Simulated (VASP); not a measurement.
# TiAl14O24 (a cell with a defect) in VASP: single point with HSE06

Aim: the single point of TiAl14O24 (a cell with a defect) with HSE06.

Program: VASP 6.6.1. These are calculated values, not measurements. Logs are shortened: lines on timing, memory, paths and dates and some standing lists are left out, and cuts for length are marked.

**1. The cell of the first run**

The cell holds a defect, 39 atoms: a = 5.181 Å, b = 10.361 Å, c = 10.361 Å, α = 55.29°, β = 55.29°, γ = 55.29°.

**2. Single point, HSE06**

Input file POSCAR:

```
TiAl14O24
1.0
    2.4039417600      1.3879164200      4.3742070900
   -4.8078835200      2.7758328500      8.7484141900
    0.0000000000     -5.5516656900      8.7484141900
Ti Al O
1 14 24
Direct
    0.7499740100      0.3710172000      0.3786183000
    0.1448830600      0.0740567500      0.0762367600
    0.3648141000      0.1651847500      0.1722615000
    0.6436788000      0.3286650100      0.8167323600
    0.8459238700      0.4240997900      0.9332275700
    0.1743802400      0.0711371000      0.5734109500
    0.3293737200      0.1752074900      0.6784056900
    0.6564821600      0.8155131300      0.3245149700
    0.8581923900      0.9319102400      0.4202703400
    0.1601564100      0.5800090900      0.0710351000
    0.3415992200      0.6775305800      0.1687225700
    0.6532067800      0.8234392600      0.8235761600
    0.8493798800      0.9253539400      0.9249916100
    0.1368269600      0.5767436900      0.5836017500
    0.3564972100      0.6731699800      0.6744867300
    0.4538492200      0.0251281800      0.3732995800
    0.9767846100      0.1150464400      0.2744095200
    0.1159824200      0.3727832500      0.1932387600
    0.7527657400      0.2210025100      0.0276897200
    0.2533313700      0.2621350000      0.4866825400
    0.5590529700      0.4877916100      0.1125883300
    0.4394859900      0.0268359500      0.8767308800
    0.9372586200      0.1204027100      0.7887180100
    0.0480277400      0.3757640000      0.7240594400
    0.7522361200      0.1867403900      0.5619211900
    0.2551563900      0.2755187900      0.9686138500
    0.5254472700      0.4744464200      0.6330492400
    0.3842924100      0.5564118300      0.3759432800
    0.9419557900      0.6359450600      0.2611715100
    0.0589377500      0.8756247300      0.2185824300
    0.7508053600      0.7234238800      0.0253234600
    0.2468781700      0.7803418400      0.4734253300
    0.5687332300      0.9682873600      0.1220753200
    0.4425184600      0.5303122900      0.8729234100
    0.9336406100      0.6266895000      0.7803546300
    0.0626916500      0.8722640500      0.7221008500
    0.7488796700      0.7213398800      0.5277994700
    0.2508512900      0.7867781700      0.9621228500
    0.5656615500      0.9597011500      0.6285124400
```

Input file INCAR.step1:

```
SYSTEM = TiAl14O24
PREC     = Accurate       ! precision mode
ENCUT    = 520            ! plane-wave cutoff, eV
EDIFF    = 1E-5           ! SCF threshold, eV
ISMEAR   = -1             ! smearing method
SIGMA    = 0.01           ! smearing width, eV
LREAL    = Auto         
LASPH    = .TRUE.         ! aspherical terms in the spheres
NELM     = 120            ! most SCF steps
ALGO     = Normal         ! electronic algorithm
ISIF     = 2              ! what is computed and relaxed
LWAVE    = .TRUE.         ! write WAVECAR
NBANDS   = 124            ! bands
GGA      = PE             ! functional
NELECT   = 200.0        
GGA_COMPAT= .FALSE.
```

Input file INCAR.step2:

```
SYSTEM = TiAl14O24
PREC     = Accurate       ! precision mode
ENCUT    = 520            ! plane-wave cutoff, eV
EDIFF    = 1E-6           ! SCF threshold, eV
ISMEAR   = -1             ! smearing method
SIGMA    = 0.01           ! smearing width, eV
LREAL    = Auto         
LASPH    = .TRUE.         ! aspherical terms in the spheres
NELM     = 120            ! most SCF steps
ALGO     = Normal         ! electronic algorithm
ISIF     = 2              ! what is computed and relaxed
LWAVE    = .FALSE.        ! write WAVECAR
LCHARG   = .TRUE.         ! write CHGCAR
GGA      = PE             ! functional
LHFCALC  = .TRUE.         ! exact exchange
HFSCREEN = 0.2079         ! screening, 1/A
PRECFOCK = Fast         
LELF     = .TRUE.         ! ELF
LVHAR    = .TRUE.       
NBANDS   = 124            ! bands
ISTART   = 1            
NELECT   = 200.0        
GGA_COMPAT= .FALSE.
```

Input file KPOINTS:

```
Automatic mesh
0
Gamma
  1 1 1
  0.25 0.25 0.25
```

Potentials or basis: VASP PAW PBE potentials, release 64 (Ti_sv, Al, O).

Started as:

```
$ cat potpaw_PBE.64/Ti_sv/POTCAR potpaw_PBE.64/Al/POTCAR potpaw_PBE.64/O/POTCAR > POTCAR
$ cp INCAR.step1 INCAR
$ mpirun -np 1 vasp_std > vasp.out
$ cp INCAR.step2 INCAR
$ mpirun -np 1 vasp_std > vasp.out
```

OUTCAR:

```text
SYSTEM = TiAl14O24
   PREC = Accurate
   ENCUT = 520
   EDIFF = 1E-6
   ISMEAR = -1
   LREAL = Auto
   LASPH = .TRUE.
   NELM = 120
   ISIF = 2
   GGA = PE
   LHFCALC = .TRUE.
   HFSCREEN = 0.2079
   PRECFOCK = Fast
   ISTART = 1
   NELECT = 200.0

 ion  position               nearest neighbor table
   1  0.750  0.371  0.379-  25 1.77  28 1.77  18 1.77   7 2.94   6 2.95  14 2.98   3 2.99  11 3.00
                            10 3.01
   2  0.145  0.074  0.076-  30 1.86  19 1.86  22 1.88  17 1.92  26 1.98  33 2.03   3 2.60   9 2.75
                             5 2.80  13 2.83   3 3.22  11 3.27   7 3.28
   3  0.365  0.165  0.172-  18 1.84  19 1.88  16 1.88  17 1.89  33 1.92  26 1.99   2 2.60   8 2.81
                             4 2.85   1 2.99   2 3.22   6 3.32
   4  0.644  0.329  0.817-  27 1.81  26 1.87  23 1.88  24 1.97  34 2.00  19 2.06   5 2.74   7 2.75
                            15 2.75   3 2.85   5 3.25  13 3.29
   5  0.846  0.424  0.933-  21 1.80  26 1.88  35 1.90  19 1.97  34 2.01  24 2.02   4 2.74  10 2.75
                             2 2.80  14 2.81   4 3.25  12 3.26
   6  0.174  0.071  0.573-  20 1.84  25 1.84  16 1.88  39 1.92  36 1.92  23 2.05   7 2.51   9 2.74
                            13 2.83   1 2.95  15 3.28   3 3.32
   7  0.329  0.175  0.678-  20 1.83  25 1.84  24 1.88  22 1.91  23 1.92  39 2.06   6 2.51   4 2.75
                            12 2.83   1 2.94   2 3.28  14 3.32
   8  0.656  0.816  0.325-  29 1.80  32 1.88  33 1.90  37 1.97  30 2.01  16 2.03   9 2.74  11 2.75
                            15 2.80   3 2.81   9 3.25  13 3.26
   9  0.858  0.932  0.420-  17 1.81  32 1.87  39 1.88  16 1.97  30 2.00  37 2.06   8 2.74   6 2.74
                             2 2.75  14 2.85   8 3.25  12 3.29
  10  0.160  0.580  0.071-  18 1.84  29 1.87  34 1.88  21 1.91  31 1.92  38 1.97  11 2.50   5 2.75
                            13 2.78   1 3.01  15 3.27
  11  0.342  0.678  0.169-  28 1.84  21 1.87  30 1.88  29 1.92  31 1.92  38 1.97  10 2.50   8 2.75
                            12 2.78   1 3.00   2 3.27
  12  0.653  0.823  0.824-  39 1.83  35 1.84  38 1.85  31 1.96  36 1.98  22 1.99  13 2.64  11 2.78
                            15 2.82   7 2.83   5 3.26   9 3.29  13 3.29
  13  0.849  0.925  0.925-  23 1.83  33 1.84  38 1.85  31 1.96  36 1.98  22 1.98  12 2.64  10 2.78
                             2 2.83   6 2.83   8 3.26   4 3.29  12 3.29
  14  0.137  0.577  0.584-  28 1.84  37 1.88  24 1.88  27 1.89  35 1.92  32 1.99  15 2.60   5 2.81
                             9 2.85   1 2.98  15 3.22   7 3.32
  15  0.356  0.673  0.674-  34 1.86  37 1.86  36 1.88  27 1.93  32 1.97  35 2.02  14 2.60   4 2.75
                             8 2.80  12 2.82  14 3.22  10 3.27   6 3.28
  16  0.454  0.025  0.373-   6 1.88   3 1.88   9 1.97   8 2.03
  17  0.977  0.115  0.274-   9 1.81   3 1.89   2 1.92
  18  0.116  0.373  0.193-   1 1.77   3 1.84  10 1.84
  19  0.753  0.221  0.028-   2 1.86   3 1.88   5 1.97   4 2.06
  20  0.253  0.262  0.487-   7 1.83   6 1.84
  21  0.559  0.488  0.113-   5 1.80  11 1.87  10 1.91
  22  0.439  0.027  0.877-   2 1.88   7 1.91  13 1.98  12 1.99
  23  0.937  0.120  0.789-  13 1.83   4 1.88   7 1.92   6 2.05
  24  0.048  0.376  0.724-  14 1.88   7 1.88   4 1.97   5 2.02
  25  0.752  0.187  0.562-   1 1.77   6 1.84   7 1.84
  26  0.255  0.276  0.969-   4 1.87   5 1.88   2 1.98   3 1.99
  27  0.525  0.474  0.633-   4 1.81  14 1.89  15 1.93
  28  0.384  0.556  0.376-   1 1.77  14 1.84  11 1.84
  29  0.942  0.636  0.261-   8 1.80  10 1.87  11 1.92
  30  0.059  0.876  0.219-   2 1.86  11 1.88   9 2.00   8 2.01
  31  0.751  0.723  0.025-  10 1.92  11 1.92  12 1.96  13 1.96
  32  0.247  0.780  0.473-   9 1.87   8 1.88  15 1.97  14 1.99
  33  0.569  0.968  0.122-  13 1.84   8 1.90   3 1.92   2 2.03
  34  0.443  0.530  0.873-  15 1.86  10 1.88   4 2.00   5 2.01
  35  0.934  0.627  0.780-  12 1.84   5 1.90  14 1.92  15 2.02
  36  0.063  0.872  0.722-  15 1.88   6 1.92  13 1.98  12 1.98
  37  0.749  0.721  0.528-  15 1.86  14 1.88   8 1.97   9 2.06
  38  0.251  0.787  0.962-  13 1.85  12 1.85  11 1.97  10 1.97
  39  0.566  0.960  0.629-  12 1.83   9 1.88   6 1.92   7 2.06

  LATTYP: Found a base centered monoclinic cell.
 ALAT       =    14.1357249055
 B/A-ratio  =     0.6802457681
 C/A-ratio  =     0.3664920511
 COS(beta)  =    -0.1016821385

  Lattice vectors:

 A1 = (   7.2118252800,  -1.3879164300,  -4.3742071000)
 A2 = (   2.4039417600,   6.9395821100,  -4.3742071000)
 A3 = (   2.4039417600,   1.3879164200,   4.3742070900)

Analysis of symmetry for initial positions (statically):
=====================================================================
 Subroutine PRICEL returns:
 Original cell was already a primitive cell.

 Routine SETGRP: Setting up the symmetry group for a
 base centered monoclinic supercell.
[... 152 lines left out ...]
   number of dos      NEDOS =    301   number of ions     NIONS =     39
   total plane-waves  NPLWV = 256000
   dimension x,y,z NGX =    40 NGY =   80 NGZ =   80
   dimension x,y,z NGXF=    80 NGYF=  160 NGZF=  160
   ions per type =               1  14  24
   NGX,Y,Z   is equivalent  to a cutoff of  12.84, 12.84, 12.84 a.u.
   NGXF,Y,Z  is equivalent  to a cutoff of  25.67, 25.67, 25.67 a.u.
 SYSTEM =  TiAl14O24
   PREC   = accura    normal or accurate (medium, high low for compatibility)
   ISTART =      1    job   : 0-new  1-cont  2-samecut
   ICHARG =      0    charge: 1-file 2-atom 10-const
   ISPIN  =      1    spin polarized calculation?
   LNONCOLLINEAR =      F non collinear calculations
   LSORBIT =      F    spin-orbit coupling
   LASPH  =      T    aspherical Exc in radial PAW
   ENCUT  =  520.0 eV  38.22 Ry    6.18 a.u.   9.63 19.27 19.27*2*pi/ulx,y,z
   NELM   =    120;   NELMIN=  2; NELMDL=  0     # of ELM steps
   EDIFF  = 0.1E-05   stopping-criterion for ELM
   LREAL  =      T    real-space projection
   EDIFFG = 0.1E-04   stopping-criterion for IOM
   NSW    =      0    number of steps for IOM
   IBRION =     -1    ionic relax: 0-MD 1-quasi-New 2-CG
   NFREE  =      0    steps in history (QN), initial steepest desc. (CG)
   ISIF   =      2    stress and relaxation
   ISYM   =      3    0-nonsym 1-usesym 2-fastsym
   POTIM  = 0.5000    time-step for ionic-motion
   TEBEG  =    0.0;   TEEND  =   0.0 temperature during run
   PSTRESS=    0.0 pullay stress
   NELECT =     200.0000    total number of electrons
   NUPDOWN=      -1.0000    fix difference up-down
   EMIN   =  10.00;   EMAX   =-10.00  energy-range for DOS
   EFERMI =   0.00;   METHOD = LEGACY
   ISMEAR =    -1;   SIGMA  =   0.01  broadening in eV -4-tet -1-fermi 0-gaus
   EFERMI_NEDOS =   21; number of points for ismear=-14 and -15
   IALGO  =     38    algorithm
   IMIX   =      1    mixing-type and parameters
     AMIX     =   0.40;   BMIX     =  1.00
     AMIX_MAG =   1.60;   BMIX_MAG =  1.00
  volume/ion in A,a.u.               =       8.98        60.61
  Fermi-wavevector in a.u.,A,eV,Ry     =   1.358164  2.566558 25.097435  1.844609
  Thomas-Fermi vector in A             =   2.485021
   LORBIT       =      0    0 simple, 1 ext, 2 COOP (PROOUT), +10 PAW based schemes
   GGA     = PE    functional components
   LHFCALC =     T    Hartree Fock is set to
   PRECFOCK=fast      Normal, Fast or Accurate (Low or Medium for compatibility)
   ENCUT4O =  -1.0   cutoff for four orbital integrals eV
   NKREDX  =     1    reduce k-point grid by
   NKREDY  =     1    reduce k-point grid by
   NKREDZ  =     1    reduce k-point grid by
   AEXX    =    0.2500 exact exchange contribution
   HFSCREEN=    0.2079 screening length (either q_TF or 0.3 A-1)
   HFSCREENC=   0.2079 screening length for correlation (either q_TF or 0.3 A-1)
   ENCUTFOCK=  -1.0 apply spherical cutoff to Coloumb kernel
   IVDW    =     0    specifies the selected vdW correction
   LEPSILON=     F    determine dielectric tensor
   LRPA    =     F    only Hartree local field effects (RPA)
 non-spin polarized calculation
  energy-cutoff  :      520.00
  volume of cell :      350.27
 maximum number of plane-waves:      9444
 NGX is ok and might be reduce to    40
  NGX = 20; NGY = 40; NGZ = 40

 number of electron     200.0000009 magnetization

 Free energy of the ion-electron system (eV)
  ---------------------------------------------------
  ext. energy  EPLUGINS =         0.00000000
  ---------------------------------------------------
  free energy    TOTEN  =      -337.93316613 eV

  energy without entropy =     -337.93316613  energy(sigma->0) =     -337.93316613

 E-fermi :   5.6987     XC(G=0):  -9.4150

 val. band max:        5.3998639610   @ k =   0.2500   0.2500   0.2500
 cond. band min:       9.2584633941   @ k =   0.2500   0.2500   0.2500
 fundamental gap:      3.8585994332
 Fermi energy:         5.6986525648

 k-point     1 :       0.2500    0.2500    0.2500
  band No.  band energies     occupation
      1     -56.5599      2.00000
      2     -31.4072      2.00000
      3     -31.3965      2.00000
      4     -31.0929      2.00000
      5     -16.4760      2.00000
      6     -15.4871      2.00000
[... 104 lines left out ...]
    111      15.7310      0.00000
    112      15.8497      0.00000
 [bands above 112 left out]

------------------------ aborting loop because EDIFF is reached ----------------------------------------

  FORCE on cell =-STRESS in cart. coord.  units (eV):
  Direction    XX          YY          ZZ          XY          YZ          ZX
  --------------------------------------------------------------------------------------
  -------------------------------------------------------------------------------------
  Total       21.9549152     21.5827075      8.8270845     -0.2169321     -0.3043830     -0.1923274
  in kB      100.4256169     98.7230737     40.3766265     -0.9922853     -1.3923009     -0.8797393
  external PRESSURE =      79.8417723 kB  Pullay stress =       0.0000000 kB

 VOLUME and BASIS-vectors are now :
 -----------------------------------------------------------------------------
  energy-cutoff  :      520.00
  volume of cell :      350.27
      direct lattice vectors                 reciprocal lattice vectors
     2.403941760  1.387916420  4.374207090     0.207991728  0.120084080  0.076204287
    -4.807883520  2.775832850  8.748414190    -0.103995864  0.060042040  0.038102144
     0.000000000 -5.551665690  8.748414190    -0.000000000 -0.120084080  0.038102144

 POSITION                                       TOTAL-FORCE (eV/Angst)
 -----------------------------------------------------------------------------------
      0.01909     -0.03118      9.83866         0.020372      0.007535     -0.009960
     -0.00777     -0.01659      1.94858        -0.011144     -0.006380      0.040805
      0.08280      0.00852      4.54789         0.030385      0.028612     -0.060308
     -0.03282     -2.72853     12.83599         0.015873      0.004462      0.007342
     -0.00547     -2.82967     15.57471        -0.030472     -0.020956     -0.010868
      0.07718     -2.74390      6.40155         0.016543     -0.022437      0.137303
[... 31 lines left out ...]
     -3.17971     -2.80926     16.39739         0.038754     -0.052041      0.000782
     -3.25431     -0.04023     16.36867        -0.042668     -0.025867      0.011845
 -----------------------------------------------------------------------------------
    total drift:                               -0.009223     -0.015518     -0.002170

  FREE ENERGIE OF THE ION-ELECTRON SYSTEM (eV)
  ---------------------------------------------------
  free  energy   TOTEN  =      -337.9331661259 eV

  energy  without entropy=     -337.9331661259  energy(sigma->0) =     -337.93316613
```

It took 28 min on 1 thread of Intel Xeon 8259CL, shared host; peak memory 0.72 GiB.

What came out:

```yaml
Free_energy: -337.9332 eV
Largest_force: 0.471 eV/Å
```

Forces in eV/Å, atoms in the order of the input:
```
Ti   0.020  0.008 -0.010
Al  -0.011 -0.006  0.041
Al   0.030  0.029 -0.060
Al   0.016  0.004  0.007
Al  -0.030 -0.021 -0.011
Al   0.017 -0.022  0.137
Al  -0.003 -0.002 -0.166
Al   0.014  0.002  0.007
Al   0.004 -0.022 -0.001
Al   0.039  0.030  0.102
Al  -0.076 -0.010 -0.109
Al  -0.025  0.007 -0.037
Al  -0.008  0.000  0.038
Al  -0.074 -0.009  0.066
Al   0.035  0.010 -0.041
O    0.034  0.015 -0.024
O    0.239  0.120 -0.055
O   -0.238 -0.399 -0.029
O    0.010  0.026 -0.001
O    0.178 -0.341  0.016
O   -0.170  0.187 -0.075
O    0.042 -0.012  0.004
O    0.023  0.033  0.023
O   -0.004 -0.033 -0.010
O   -0.253  0.382  0.007
O    0.017 -0.040 -0.020
O   -0.170 -0.172  0.084
O    0.470  0.001  0.022
O   -0.056  0.258  0.081
O   -0.016  0.002  0.003
O   -0.034  0.071  0.001
O    0.023 -0.026  0.002
O   -0.066  0.000 -0.002
O    0.021  0.013  0.001
O    0.030  0.039  0.005
O   -0.012 -0.044 -0.008
O   -0.013  0.000  0.000
O    0.039 -0.052  0.001
O   -0.043 -0.026  0.012
```

Levels at points of the mesh, in eV from the Fermi level:
| k point | band 97 | band 98 | band 99 | band 100 | band 101 | band 102 | band 103 | band 104 |
| --- | --- | --- | --- | --- | --- | --- | --- | --- |
| (0.25, 0.25, 0.25) | -1.32 | -1.25 | -0.93 | -0.30 | 3.56 | 3.62 | 3.72 | 5.03 |

Caveat: the k points lie up to 1.22 Å⁻¹ apart; the cell carries a net charge on a neutralising background, which shifts energy and pressure; the cell is charged against a uniform background, so pressure and absolute levels hang on convention; the PAW data sets were made with another functional, which shifts forces and pressure a little.
